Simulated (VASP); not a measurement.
# Al15SiN16 (a cell with a defect) in VASP: settings compared, part 3 of 3

VASP 6.6.1. The steps go on from the part before.

### 6 Single point, r2SCAN

POSCAR

```
Al15SiN16
1.0
    6.2595139128      0.0000000578      0.0000000000
   -3.1297570064      5.4208980350      0.0000000000
    0.0000000000      0.0000000000     10.0348065929
Al Si N
15 1 16
Direct
    0.3326724275      0.1672470299      0.2476081869
    0.3351356297      0.1649412329      0.7498620278
    0.1667353357      0.3332585904      0.9995901706
    0.3326286389      0.6638208263      0.2475814817
    0.1608473993      0.8301198726      0.5018470329
    0.3354842773      0.6690556351      0.7497025702
    0.1670545335      0.8332913390      0.9998698295
    0.8360852218      0.1672128561      0.2475181731
    0.6698634806      0.3391531036      0.5018030947
    0.8311765666      0.1647160869      0.7497441478
    0.6666160667      0.3328488555      0.9998918282
    0.8337081901      0.6661675074      0.2486733229
    0.6695077980      0.8305007971      0.5018794212
    0.8339421506      0.6660280953      0.7522685377
    0.6666832554      0.8332630273      0.9998490528
    0.1669833701      0.3329744640      0.5010312046
    0.3245375798      0.1752663462      0.4429016150
    0.1681405635      0.3316711640      0.1892739967
    0.3316473888      0.1682019630      0.9387686418
    0.1682382111      0.3317164550      0.6792967434
    0.3233666501      0.6508328810      0.4429882361
    0.1696416359      0.8324060356      0.1917918967
    0.3317429540      0.6664735877      0.9385703503
    0.1677947481      0.8314461683      0.6894278953
    0.8492015033      0.1767925385      0.4429869479
    0.6674853748      0.3302463178      0.1918127027
    0.8333999523      0.1681364087      0.9386121389
    0.6683591241      0.3320956865      0.6894157349
    0.8321387326      0.6678404318      0.4391573225
    0.6675096379      0.8322758289      0.1915771463
    0.8323139657      0.6675647001      0.9412783591
    0.6687365128      0.8314411476      0.6892367945
```

INCAR.step1

```
PREC     = Accurate       # precision mode
ENCUT    = 580            # plane-wave cutoff, eV
ISMEAR   = -1             # smearing method
SIGMA    = 0.01           # smearing width, eV
LREAL    = Auto         
LASPH    = True           # aspherical terms in the spheres
NELM     = 120            # most SCF steps
NELECT   = 128.0        
NBANDS   = 86             # bands
GGA      = PE             # functional
ALGO     = Normal         # electronic algorithm
EDIFF    = 1E-5           # SCF threshold, eV
LWAVE    = True           # write WAVECAR
LCHARG   = False          # write CHGCAR
GGA_COMPAT= False
```

INCAR.step2

```
PREC     = Accurate       # precision mode
ENCUT    = 580            # plane-wave cutoff, eV
EDIFF    = 1E-6           # SCF threshold, eV
ISMEAR   = -1             # smearing method
SIGMA    = 0.01           # smearing width, eV
LREAL    = Auto         
LASPH    = True           # aspherical terms in the spheres
NELM     = 120            # most SCF steps
ALGO     = Normal         # electronic algorithm
ISIF     = 2              # what is computed and relaxed
LWAVE    = False          # write WAVECAR
LCHARG   = False          # write CHGCAR
METAGGA  = R2SCAN         # meta-GGA
LMIXTAU  = True         
NELECT   = 128.0        
NBANDS   = 86             # bands
ISTART   = 1            
GGA_COMPAT= False
```

KPOINTS

```
Automatic mesh
0
Gamma
  1 1 1
  0.25 0.25 0.25
```

Potentials or basis: VASP PAW PBE potentials, release 64 (Al, Si, N).

Launch:

```bash
> cat potpaw_PBE.64/Al/POTCAR potpaw_PBE.64/Si/POTCAR potpaw_PBE.64/N/POTCAR > POTCAR
> cp INCAR.step1 INCAR
> mpirun -np 1 vasp_std > vasp.out
> cp INCAR.step2 INCAR
> mpirun -np 1 vasp_std > vasp.out
```

OUTCAR:

```text
PREC = Accurate
   ENCUT = 580
   EDIFF = 1E-6
   ISMEAR = -1
   LREAL = Auto
   LASPH = True
   NELM = 120
   ISIF = 2
   METAGGA = R2SCAN
   NELECT = 128.0
   ISTART = 1

 ion  position               nearest neighbor table
   1  0.333  0.167  0.248-  18 1.88  26 1.90  22 1.90  17 1.96   3 3.07  11 3.08   7 3.08   8 3.11
                             4 3.11  16 3.11  12 3.13  12 3.13   9 3.14   5 3.14   4 3.15   8 3.15
   2  0.335  0.165  0.750-  19 1.90  28 1.91  24 1.91  20 1.94   5 3.08   9 3.08  11 3.09   7 3.09
                            16 3.09   3 3.10   6 3.11  10 3.11  14 3.13  14 3.13  10 3.15   6 3.15
   3  0.167  0.333  1.000-  19 1.89  18 1.90  23 1.91  27 1.91   8 3.07   4 3.07   1 3.07  10 3.10
                             6 3.10   2 3.10   7 3.13  11 3.13  15 3.13  15 3.13  11 3.13   7 3.13
   4  0.333  0.664  0.248-  22 1.88  18 1.89  30 1.90  21 1.96   3 3.07  15 3.08   7 3.08   8 3.11
                             1 3.11  16 3.11  12 3.13  12 3.13  13 3.14   5 3.14   1 3.15   8 3.15
   5  0.161  0.830  0.502-  24 1.88  29 1.89  21 1.95  17 1.96   9 3.07  14 3.07  13 3.08   2 3.08
                             6 3.08  12 3.10  16 3.13  16 3.13   1 3.14   4 3.14  13 3.18   9 3.19
   6  0.335  0.669  0.750-  24 1.89  23 1.90  32 1.91  20 1.96  13 3.08   5 3.08  15 3.09  16 3.09
                             7 3.09   3 3.10  10 3.10   2 3.11  14 3.13  14 3.13   2 3.15  10 3.16
   7  0.167  0.833  1.000-  23 1.90  31 1.91  19 1.92  22 1.93  14 3.07   1 3.08   4 3.08  12 3.08
                             2 3.09   6 3.09  11 3.13  15 3.13   3 3.13   3 3.13  15 3.13  11 3.13
   8  0.836  0.167  0.248-  26 1.88  18 1.89  30 1.90  25 1.96   3 3.07  15 3.07  11 3.08   1 3.11
                             4 3.11  16 3.11  12 3.13  12 3.13  13 3.14   9 3.14   4 3.15   1 3.15
   9  0.670  0.339  0.502-  28 1.88  29 1.89  25 1.94  17 1.96   5 3.07  14 3.08  13 3.08   2 3.08
[... 17 lines left out ...]
  19  0.332  0.168  0.939-   3 1.89   2 1.90   7 1.92  11 1.92
  20  0.168  0.332  0.679-  16 1.79   2 1.94  10 1.96   6 1.96
  21  0.323  0.651  0.443-  16 1.82   5 1.95   4 1.96  13 1.97
  22  0.170  0.832  0.192-   4 1.88   1 1.90  12 1.91   7 1.93
[... 8 lines left out ...]
  31  0.832  0.668  0.941-  15 1.89  14 1.90  11 1.91   7 1.91
  32  0.669  0.831  0.689-  13 1.88  14 1.90   6 1.91  10 1.91

  LATTYP: Found a hexagonal cell.
 ALAT       =     6.2595139128
 C/A-ratio  =     1.6031287306

  Lattice vectors:

 A1 = (   6.2595139128,   0.0000000578,   0.0000000000)
 A2 = (  -3.1297570064,   5.4208980350,   0.0000000000)
 A3 = (   0.0000000000,   0.0000000000,  10.0348065929)

Analysis of symmetry for initial positions (statically):
=====================================================================
 Subroutine PRICEL returns:
 Original cell was already a primitive cell.

 Routine SETGRP: Setting up the symmetry group for a
 hexagonal supercell.

 Subroutine GETGRP returns: Found  1 space group operations
 (whereof  1 operations were pure point group operations)
 out of a pool of 24 trial point group operations.

The static configuration has the point symmetry C_1 .

Analysis of symmetry for dynamics (positions and initial velocities):
=====================================================================
 Subroutine PRICEL returns:
 Original cell was already a primitive cell.

 Routine SETGRP: Setting up the symmetry group for a
 hexagonal supercell.

 Subroutine GETGRP returns: Found  1 space group operations
 (whereof  1 operations were pure point group operations)
 out of a pool of 24 trial point group operations.

The dynamic configuration has the point symmetry C_1 .

[... 122 lines left out ...]
   number of dos      NEDOS =    301   number of ions     NIONS =     32
   total plane-waves  NPLWV = 200000
   dimension x,y,z NGX =    50 NGY =   50 NGZ =   80
   dimension x,y,z NGXF=   100 NGYF=  100 NGZF=  160
   ions per type =              15   1  16
   NGX,Y,Z   is equivalent  to a cutoff of  13.28, 13.28, 13.25 a.u.
   NGXF,Y,Z  is equivalent  to a cutoff of  26.56, 26.56, 26.51 a.u.
 SYSTEM =  unknown system
   PREC   = accura    normal or accurate (medium, high low for compatibility)
   ISTART =      1    job   : 0-new  1-cont  2-samecut
   ICHARG =      0    charge: 1-file 2-atom 10-const
   ISPIN  =      1    spin polarized calculation?
   LNONCOLLINEAR =      F non collinear calculations
   LSORBIT =      F    spin-orbit coupling
   LASPH  =      T    aspherical Exc in radial PAW
   ENCUT  =  580.0 eV  42.63 Ry    6.53 a.u.  12.29 12.29 19.71*2*pi/ulx,y,z
   NELM   =    120;   NELMIN=  2; NELMDL=  0     # of ELM steps
   EDIFF  = 0.1E-05   stopping-criterion for ELM
   LREAL  =      T    real-space projection
   EDIFFG = 0.1E-04   stopping-criterion for IOM
   NSW    =      0    number of steps for IOM
   IBRION =     -1    ionic relax: 0-MD 1-quasi-New 2-CG
   NFREE  =      0    steps in history (QN), initial steepest desc. (CG)
   ISIF   =      2    stress and relaxation
   ISYM   =      2    0-nonsym 1-usesym 2-fastsym
   POTIM  = 0.5000    time-step for ionic-motion
   TEBEG  =    0.0;   TEEND  =   0.0 temperature during run
   PSTRESS=    0.0 pullay stress
   NELECT =     128.0000    total number of electrons
   NUPDOWN=      -1.0000    fix difference up-down
   EMIN   =  10.00;   EMAX   =-10.00  energy-range for DOS
   EFERMI =   0.00;   METHOD = LEGACY
   ISMEAR =    -1;   SIGMA  =   0.01  broadening in eV -4-tet -1-fermi 0-gaus
   EFERMI_NEDOS =   21; number of points for ismear=-14 and -15
   IALGO  =     38    algorithm
   IMIX   =      4    mixing-type and parameters
     AMIX     =   0.40;   BMIX     =  1.00
     AMIX_MAG =   1.60;   BMIX_MAG =  1.00
  volume/ion in A,a.u.               =      10.64        71.81
  Fermi-wavevector in a.u.,A,eV,Ry     =   1.181511  2.232733 18.993310  1.395969
  Thomas-Fermi vector in A             =   2.317783
   LORBIT       =      0    0 simple, 1 ext, 2 COOP (PROOUT), +10 PAW based schemes
   METAGGA = R2SCAN    functional components
   LHFCALC =     F    Hartree Fock is set to
   AEXX    =    0.0000 exact exchange contribution
   IVDW    =     0    specifies the selected vdW correction
   LEPSILON=     F    determine dielectric tensor
   LRPA    =     F    only Hartree local field effects (RPA)
 non-spin polarized calculation
  energy-cutoff  :      580.00
  volume of cell :      340.50
 maximum number of plane-waves:     10794
 NGX is ok and might be reduce to    50
   NGX = 25   NGY = 25   NGZ = 39

 number of electron     128.0000000 magnetization

 Free energy of the ion-electron system (eV)
  ---------------------------------------------------
  ext. energy  EPLUGINS =         0.00000000
  ---------------------------------------------------
  free energy    TOTEN  =      -319.72433423 eV

  energy without entropy =     -319.72433423  energy(sigma->0) =     -319.72433423

 E-fermi :   5.6143     XC(G=0): -11.3118

 val. band max:        5.3073660738   @ k =  -0.2500  -0.2500   0.2500
 cond. band min:      11.6146216240   @ k =   0.2500   0.5000   0.2500
 fundamental gap:      6.3072555502
 Fermi energy:         5.6143295843

 k-point     1 :       0.2500    0.2500    0.2500
  band No.  band energies     occupation
      1     -10.2446      2.00000
      2      -9.3417      2.00000
      3      -9.1452      2.00000
      4      -9.0574      2.00000
      5      -8.7136      2.00000
      6      -8.5608      2.00000
[... 463 lines left out ...]
     75      13.3646      0.00000
     76      13.4988      0.00000
 [bands above 76 left out]

------------------------ aborting loop because EDIFF is reached ----------------------------------------

  FORCE on cell =-STRESS in cart. coord.  units (eV):
  Direction    XX          YY          ZZ          XY          YZ          ZX
  --------------------------------------------------------------------------------------
  -------------------------------------------------------------------------------------
  Total      -28.3915500    -30.2666074    -18.6739256     -1.5940941      0.0081743     -0.0452760
  in kB     -133.5915008   -142.4142572    -87.8669093     -7.5007323      0.0384625     -0.2130385
  external PRESSURE =    -121.2908891 kB  Pullay stress =       0.0000000 kB

 VOLUME and BASIS-vectors are now :
 -----------------------------------------------------------------------------
  energy-cutoff  :      580.00
  volume of cell :      340.50
      direct lattice vectors                 reciprocal lattice vectors
     6.259513913  0.000000058  0.000000000     0.159756813  0.092235641  0.000000000
    -3.129757006  5.420898035  0.000000000    -0.000000002  0.184471279  0.000000000
     0.000000000  0.000000000 10.034806593     0.000000000  0.000000000  0.099653141

 POSITION                                       TOTAL-FORCE (eV/Angst)
 -----------------------------------------------------------------------------------
      1.55893      0.90663      2.48470         0.121325     -0.074318     -0.025851
      1.58156      0.89413      7.52472         0.108751     -0.075432      0.003887
      0.00066      1.80656     10.03069        -0.114842      0.061420     -0.003868
      0.00450      3.59851      2.48443         0.116475     -0.076623     -0.012240
     -1.59125      4.50000      5.03594        -0.128669      0.006036      0.038744
      0.00599      3.62688      7.52312         0.097179     -0.048499      0.022855
[... 24 lines left out ...]
      3.12057      3.61880      9.44555         0.183002     -0.104907     -0.017161
      1.58376      4.50716      6.91636        -0.182059      0.101480      0.011981
 -----------------------------------------------------------------------------------
    total drift:                               -0.002257      0.000951     -0.090573

  FREE ENERGIE OF THE ION-ELECTRON SYSTEM (eV)
  ---------------------------------------------------
  free  energy   TOTEN  =      -319.7243342335 eV

  energy  without entropy=     -319.7243342335  energy(sigma->0) =     -319.72433423
```

Wall time 14 min (1 thread of AMD EPYC 9R45 (Zen 5), shared host); peak memory 0.55 GiB.

Results:

```
Free energy   : -319.7243 eV
Largest force : 0.251 eV/Å
```

Forces in eV/Å, atoms in the order of the input:
```
Al   0.121 -0.074 -0.026
Al   0.109 -0.075  0.004
Al  -0.115  0.061 -0.004
Al   0.116 -0.077 -0.012
Al  -0.129  0.006  0.039
Al   0.097 -0.048  0.023
Al  -0.123  0.053  0.012
Al   0.119 -0.062 -0.003
Al  -0.075  0.104  0.045
Al   0.075 -0.070  0.018
Al  -0.111  0.079  0.010
Al   0.128 -0.071  0.005
Al  -0.088  0.056  0.014
Al   0.103 -0.062  0.017
Al  -0.111  0.059  0.001
Si  -0.133  0.078  0.050
N    0.095 -0.046 -0.009
N   -0.174  0.109 -0.002
N    0.178 -0.098 -0.042
N   -0.137  0.088 -0.068
N    0.221 -0.092  0.007
N   -0.192  0.105 -0.017
N    0.179 -0.098 -0.003
N   -0.174  0.115 -0.036
N    0.192 -0.161  0.001
N   -0.187  0.112 -0.019
N    0.179 -0.097 -0.006
N   -0.169  0.104 -0.036
N    0.194 -0.111  0.026
N   -0.189  0.114  0.016
N    0.183 -0.105 -0.017
N   -0.182  0.101  0.012
```

Levels at points of the mesh, in eV from the Fermi level:
| k point | band 62 | band 63 | band 64 | band 65 | band 66 | band 67 |
| --- | --- | --- | --- | --- | --- | --- |
| (0.25, 0.25, 0.25) | -0.62 | -0.47 | -0.31 | 6.05 | 6.33 | 6.71 |

Caveat: the k points lie up to 1.16 Å⁻¹ apart; the cell carries a net charge on a neutralising background, which shifts energy and pressure; the cell is charged against a uniform background, so pressure and absolute levels hang on convention; the PAW data sets were made with another functional, which shifts forces and pressure a little.
